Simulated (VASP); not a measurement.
# SiI2 (P-3m1) in VASP: further runs

One crystal, SiI2, is run at these levels: PBEsol; tasks: single point.

All numbers are computed with VASP 6.6.1; they aren't measurements. Logs are shortened: lines on timing, memory, paths and dates and some standing lists are left out, and cuts for length are marked.

## 1. The cell of the first run

The structure is trigonal, space group P-3m1 (No. 164). The conventional cell has a = 4.558 Å, b = 4.558 Å, c = 6.782 Å, α = 90.00°, β = 90.00°, γ = 120.00°. Si (site symmetry -3m) has 6 I at 3.12 Å as nearest neighbours. Around I (site symmetry 3m) lie 3 Si at 3.12 Å.

## 2. Single point, PBEsol (Pb replaced by Si, lengths x 0.950, strained and moved within the space group)

INCAR reads:

```
PREC     = Accurate       # precision mode
ENCUT    = 520            # plane-wave cutoff, eV
EDIFF    = 1E-6           # SCF threshold, eV
ISMEAR   = 0              # smearing method
SIGMA    = 0.02           # smearing width, eV
LREAL    = F              # projectors in reciprocal space
LASPH    = T              # aspherical terms in the spheres
NELM     = 100            # most SCF steps
ALGO     = Fast           # electronic algorithm
ISIF     = 2              # what is computed and relaxed
LWAVE    = F              # write WAVECAR
LCHARG   = T              # write CHGCAR
GGA      = PS             # functional
LELF     = T              # ELF
LVHAR    = T            
NBANDS   = 16             # bands
```

KPOINTS reads:

```
Automatic mesh
0
Gamma
  9 9 4
```

POSCAR reads:

```
SiI2
1.0
    4.5578628052      0.0000000000      0.0000000000
   -2.2789314026      3.9472249763      0.0000000000
    0.0000000000      0.0000000000      6.7824389502
Si I
1 2
Direct
    0.0000000000      0.0000000000      0.0000000000
    0.3333333333      0.6666666667      0.2474459672
    0.6666666667      0.3333333333      0.7525540328
```

Potentials or basis: VASP PAW PBE potentials, release 64 (Si, I).

Started as:

```sh
$ cat potpaw_PBE.64/Si/POTCAR potpaw_PBE.64/I/POTCAR > POTCAR
$ mpirun -np 1 vasp_std > vasp.out
```

OUTCAR:

```text
PREC = Accurate
   ENCUT = 520
   EDIFF = 1E-6
   ISMEAR = 0
   LREAL = F
   LASPH = T
   NELM = 100
   ISIF = 2
   GGA = PS

 ion  position               nearest neighbor table
   1  0.000  0.000  0.000-   2 3.12   3 3.12   3 3.12   2 3.12   3 3.12   2 3.12
   2  0.333  0.667  0.247-   1 3.12   1 3.12   1 3.12
   3  0.667  0.333  0.753-   1 3.12   1 3.12   1 3.12

  LATTYP: Found a hexagonal cell.
 ALAT       =     4.5578628052
 C/A-ratio  =     1.4880743980

  Lattice vectors:

 A1 = (   4.5578628052,   0.0000000000,   0.0000000000)
 A2 = (  -2.2789314026,   3.9472249763,   0.0000000000)
 A3 = (   0.0000000000,   0.0000000000,   6.7824389502)

Analysis of symmetry for initial positions (statically):
=====================================================================
 Subroutine PRICEL returns:
 Original cell was already a primitive cell.

 Routine SETGRP: Setting up the symmetry group for a
 hexagonal supercell.

 Subroutine GETGRP returns: Found 12 space group operations
 (whereof 12 operations were pure point group operations)
 out of a pool of 24 trial point group operations.

The static configuration has the point symmetry D_3d.

Analysis of symmetry for dynamics (positions and initial velocities):
=====================================================================
 Subroutine PRICEL returns:
 Original cell was already a primitive cell.

 Routine SETGRP: Setting up the symmetry group for a
 hexagonal supercell.

 Subroutine GETGRP returns: Found 12 space group operations
 (whereof 12 operations were pure point group operations)
 out of a pool of 24 trial point group operations.

The dynamic configuration has the point symmetry D_3d.

 Subroutine INISYM returns: Found 12 space group operations
 (whereof 12 operations are pure point group operations),
 and found     1 'primitive' translations

----------------------------------------------------------------------------------------

                                     Primitive cell

  volume of cell :     122.0222

  direct lattice vectors                    reciprocal lattice vectors
     4.557862805  0.000000000  0.000000000     0.219401075  0.126671270  0.000000000
    -2.278931403  3.947224976  0.000000000     0.000000000  0.253342540  0.000000000
     0.000000000  0.000000000  6.782438950     0.000000000  0.000000000  0.147439587

  length of vectors
     4.557862805  4.557862805  6.782438950     0.253342540  0.253342540  0.147439587

  position of ions in fractional coordinates (direct lattice)
     0.000000000  0.000000000  0.000000000
     0.333333333  0.666666667  0.247445967
     0.666666667  0.333333333  0.752554033

  ion indices of the primitive-cell ions
   primitive index   ion index
                 1           1
                 2           2
                 3           3

----------------------------------------------------------------------------------------

 KPOINTS: Automatic mesh

Automatic generation of k-mesh.
 Grid dimensions read from file:
 generate k-points for:    9    9    4

 Generating k-lattice:

  Cartesian coordinates                     Fractional coordinates (reciprocal lattice)
     0.024377897  0.014074586  0.000000000     0.111111111  0.000000000  0.000000000
     0.000000000  0.028149171  0.000000000     0.000000000  0.111111111  0.000000000
     0.000000000  0.000000000  0.036859897     0.000000000  0.000000000  0.250000000

  Length of vectors
     0.028149171  0.028149171  0.036859897

  Shift w.r.t. Gamma in fractional coordinates (k-lattice)
     0.000000000  0.000000000  0.000000000

 Subroutine IBZKPT returns following result:
 ===========================================

 Found     43 irreducible k-points:

 Following reciprocal coordinates:
            Coordinates               Weight
  0.000000  0.000000  0.000000      1.000000
  0.111111  0.000000  0.000000      6.000000
  0.222222  0.000000  0.000000      6.000000
  0.333333  0.000000  0.000000      6.000000
  0.444444  0.000000  0.000000      6.000000
  0.111111  0.111111  0.000000      6.000000
[... 16 lines left out ...]
  0.222222  0.111111  0.250000     12.000000
 -0.111111  0.333333  0.250000     12.000000
 [... further k-points ...]
   k-points           NKPTS =     43   k-points in BZ     NKDIM =     43   number of bands    NBANDS=     16
   number of dos      NEDOS =    301   number of ions     NIONS =      3
   total plane-waves  NPLWV =  64800
   dimension x,y,z NGX =    36 NGY =   36 NGZ =   50
   dimension x,y,z NGXF=    72 NGYF=   72 NGZF=  100
   ions per type =               1   2
   NGX,Y,Z   is equivalent  to a cutoff of  13.13, 13.13, 12.26 a.u.
   NGXF,Y,Z  is equivalent  to a cutoff of  26.26, 26.26, 24.51 a.u.
 SYSTEM =  unknown system
   PREC   = accura    normal or accurate (medium, high low for compatibility)
   ISTART =      0    job   : 0-new  1-cont  2-samecut
   ICHARG =      2    charge: 1-file 2-atom 10-const
   ISPIN  =      1    spin polarized calculation?
   LNONCOLLINEAR =      F non collinear calculations
   LSORBIT =      F    spin-orbit coupling
   LASPH  =      T    aspherical Exc in radial PAW
   ENCUT  =  520.0 eV  38.22 Ry    6.18 a.u.   8.47  8.47 12.61*2*pi/ulx,y,z
   NELM   =    100;   NELMIN=  2; NELMDL= -5     # of ELM steps
   EDIFF  = 0.1E-05   stopping-criterion for ELM
   LREAL  =      F    real-space projection
   EDIFFG = 0.1E-04   stopping-criterion for IOM
   NSW    =      0    number of steps for IOM
   IBRION =     -1    ionic relax: 0-MD 1-quasi-New 2-CG
   NFREE  =      0    steps in history (QN), initial steepest desc. (CG)
   ISIF   =      2    stress and relaxation
   ISYM   =      2    0-nonsym 1-usesym 2-fastsym
   POTIM  = 0.5000    time-step for ionic-motion
   TEBEG  =    0.0;   TEEND  =   0.0 temperature during run
   PSTRESS=    0.0 pullay stress
   NELECT =      18.0000    total number of electrons
   NUPDOWN=      -1.0000    fix difference up-down
   EMIN   =  10.00;   EMAX   =-10.00  energy-range for DOS
   EFERMI =   0.00;   METHOD = LEGACY
   ISMEAR =     0;   SIGMA  =   0.02  broadening in eV -4-tet -1-fermi 0-gaus
   EFERMI_NEDOS =   21; number of points for ismear=-14 and -15
   IALGO  =     68    algorithm
   IMIX   =      4    mixing-type and parameters
     AMIX     =   0.40;   BMIX     =  1.00
     AMIX_MAG =   1.60;   BMIX_MAG =  1.00
  volume/ion in A,a.u.               =      40.67       274.48
  Fermi-wavevector in a.u.,A,eV,Ry     =   0.865006  1.634625 10.180370  0.748236
  Thomas-Fermi vector in A             =   1.983187
   LORBIT       =      0    0 simple, 1 ext, 2 COOP (PROOUT), +10 PAW based schemes
   GGA     = PS    functional components
   LHFCALC =     F    Hartree Fock is set to
   AEXX    =    0.0000 exact exchange contribution
   IVDW    =     0    specifies the selected vdW correction
   LEPSILON=     F    determine dielectric tensor
   LRPA    =     F    only Hartree local field effects (RPA)
 non-spin polarized calculation
 RMM-DIIS sequential band-by-band and
 Gauss-broadening in eV      SIGMA  =   0.02
  energy-cutoff  :      520.00
  volume of cell :      122.02
 maximum number of plane-waves:      3326
 NGX is ok and might be reduce to    36
   NGX = 17   NGY = 17   NGZ = 25

 number of electron      18.0000001 magnetization

 Free energy of the ion-electron system (eV)
  ---------------------------------------------------
  ext. energy  EPLUGINS =         0.00000000
  ---------------------------------------------------
  free energy    TOTEN  =        -9.12256667 eV

  energy without entropy =       -9.12256667  energy(sigma->0) =       -9.12256667

 E-fermi :   1.9890     XC(G=0):  -7.9183

 val. band max:        1.8825502044   @ k =   0.3333   0.3333   0.5000
 cond. band min:       3.1338439112   @ k =   0.0000   0.0000   0.5000
 fundamental gap:      1.2512937068
 Fermi energy:         1.9889536497

 k-point     1 :       0.0000    0.0000    0.0000
  band No.  band energies     occupation
      1     -10.4421      2.00000
      2      -9.7495      2.00000
      3      -4.0582      2.00000
      4       0.5367      2.00000
      5       0.5367      2.00000
      6       0.5780      2.00000
[... 8 lines left out ...]
     15       8.7560      0.00000
     16       9.1143      0.00000

 k-point     2 :       0.1111    0.0000    0.0000
  band No.  band energies     occupation
      1     -10.3941      2.00000
      2      -9.7372      2.00000
      3      -4.0970      2.00000
      4      -0.2662      2.00000
      5       0.2122      2.00000
      6       0.3102      2.00000
[... 8 lines left out ...]
     15       8.8739      0.00000
     16       8.9038      0.00000

 k-point     3 :       0.2222    0.0000    0.0000
  band No.  band energies     occupation
      1     -10.2622      2.00000
      2      -9.7106      2.00000
      3      -4.2335      2.00000
      4      -0.8762      2.00000
      5      -0.1645      2.00000
      6      -0.1429      2.00000
[... 8 lines left out ...]
     15       9.1108      0.00000
     16       9.2547      0.00000

 k-point     4 :       0.3333    0.0000    0.0000
  band No.  band energies     occupation
      1     -10.0841      2.00000
      2      -9.6972      2.00000
      3      -4.4556      2.00000
      4      -1.1904      2.00000
      5      -0.4831      2.00000
      6      -0.4193      2.00000
[... 8 lines left out ...]
     15       9.5997      0.00000
     16       9.8771      0.00000

 k-point     5 :       0.4444    0.0000    0.0000
  band No.  band energies     occupation
      1      -9.9275      2.00000
      2      -9.7214      2.00000
      3      -4.6348      2.00000
      4      -1.3189      2.00000
      5      -0.5679      2.00000
      6      -0.5318      2.00000
[... 8 lines left out ...]
     15       9.9300      0.00000
     16      10.8750      0.00000

 k-point     6 :       0.1111    0.1111    0.0000
  band No.  band energies     occupation
      1     -10.3041      2.00000
      2      -9.7176      2.00000
      3      -4.1857      2.00000
      4      -0.6645      2.00000
      5      -0.3984      2.00000
      6       0.4996      2.00000
[... 8 lines left out ...]
     15       8.7890      0.00000
     16       9.4189      0.00000
[... 267 lines left out ...]
 k-point    21 :       0.0000    0.4444    0.2500
  band No.  band energies     occupation
      1      -9.9065      2.00000
      2      -9.7408      2.00000
      3      -4.6599      2.00000
      4      -1.4372      2.00000
      5      -0.4967      2.00000
      6      -0.3018      2.00000
[... 8 lines left out ...]
     15       9.5650      0.00000
     16      10.2565      0.00000

 k-point    22 :       0.1111    0.1111    0.2500
  band No.  band energies     occupation
      1     -10.2507      2.00000
      2      -9.7866      2.00000
      3      -4.1452      2.00000
      4      -0.5803      2.00000
      5      -0.2852      2.00000
      6       0.3458      2.00000
[... 8 lines left out ...]
     15       8.6827      0.00000
     16       9.2426      0.00000

 k-point    23 :       0.2222    0.1111    0.2500
  band No.  band energies     occupation
      1     -10.1026      2.00000
      2      -9.7513      2.00000
      3      -4.3529      2.00000
      4      -1.1841      2.00000
      5      -0.4666      2.00000
      6      -0.1041      2.00000
[... 8 lines left out ...]
     15       9.1476      0.00000
     16       9.6994      0.00000

 k-point    24 :      -0.1111    0.3333    0.2500
  band No.  band energies     occupation
      1     -10.1056      2.00000
      2      -9.7471      2.00000
      3      -4.3782      2.00000
      4      -0.8704      2.00000
      5      -0.6788      2.00000
      6       0.1192      2.00000
[... 8 lines left out ...]
     15       8.8560      0.00000
     16       9.4091      0.00000

 [... further k-points ...]

------------------------ aborting loop because EDIFF is reached ----------------------------------------

  FORCE on cell =-STRESS in cart. coord.  units (eV):
  Direction    XX          YY          ZZ          XY          YZ          ZX
  --------------------------------------------------------------------------------------
  -------------------------------------------------------------------------------------
  Total       -3.7721374     -3.7721374     -2.0469810     -0.0000000      0.0000000      0.0000000
  in kB      -49.5289435    -49.5289435    -26.8772840     -0.0000000      0.0000000      0.0000000
  external PRESSURE =     -41.9783903 kB  Pullay stress =       0.0000000 kB

 VOLUME and BASIS-vectors are now :
 -----------------------------------------------------------------------------
  energy-cutoff  :      520.00
  volume of cell :      122.02
      direct lattice vectors                 reciprocal lattice vectors
     4.557862805  0.000000000  0.000000000     0.219401075  0.126671270  0.000000000
    -2.278931403  3.947224976  0.000000000     0.000000000  0.253342540  0.000000000
     0.000000000  0.000000000  6.782438950     0.000000000  0.000000000  0.147439587

 POSITION                                       TOTAL-FORCE (eV/Angst)
 -----------------------------------------------------------------------------------
      0.00000      0.00000      0.00000        -0.000000      0.000000      0.000000
     -0.00000      2.63148      1.67829        -0.000000      0.000000     -0.553056
      2.27893      1.31574      5.10415         0.000000      0.000000      0.553056
 -----------------------------------------------------------------------------------
    total drift:                                0.000000      0.000000      0.000000

  FREE ENERGIE OF THE ION-ELECTRON SYSTEM (eV)
  ---------------------------------------------------
  free  energy   TOTEN  =        -9.1225666747 eV

  energy  without entropy=       -9.1225666747  energy(sigma->0) =       -9.12256667
```

Run time: 73 s. Hardware: 1 thread of Intel Xeon Platinum 8488C (Sapphire Rapids), shared host; peak memory 0.28 GiB.

What came out:

```yaml
Free_energy: -9.1226 eV
Pressure: -4.2 GPa
Largest_force: 0.553 eV/Å
Band_gap_on_the_k_mesh: 1.25 eV, indirect (least direct gap 1.59 eV)
```

Forces in eV/Å, atoms in the order of the input:
```
Si   0.000  0.000  0.000
I    0.000  0.000 -0.553
I    0.000  0.000  0.553
```

Stress tensor (GPa, compression positive):
```
-4.95  0.00  0.00
 0.00 -4.95  0.00
 0.00  0.00 -2.69
```

Caveat: the PAW data sets were made with another functional, which shifts forces and pressure a little; spin-orbit coupling is left out, which moves the levels of the heavy elements; an odd mesh through Γ misses points on the zone boundary, where band edges often lie; this functional lacks dispersion, which binds the layers, so the pressure and a relaxed spacing across them are unreliable.

(Continued in part 2 of 2.)
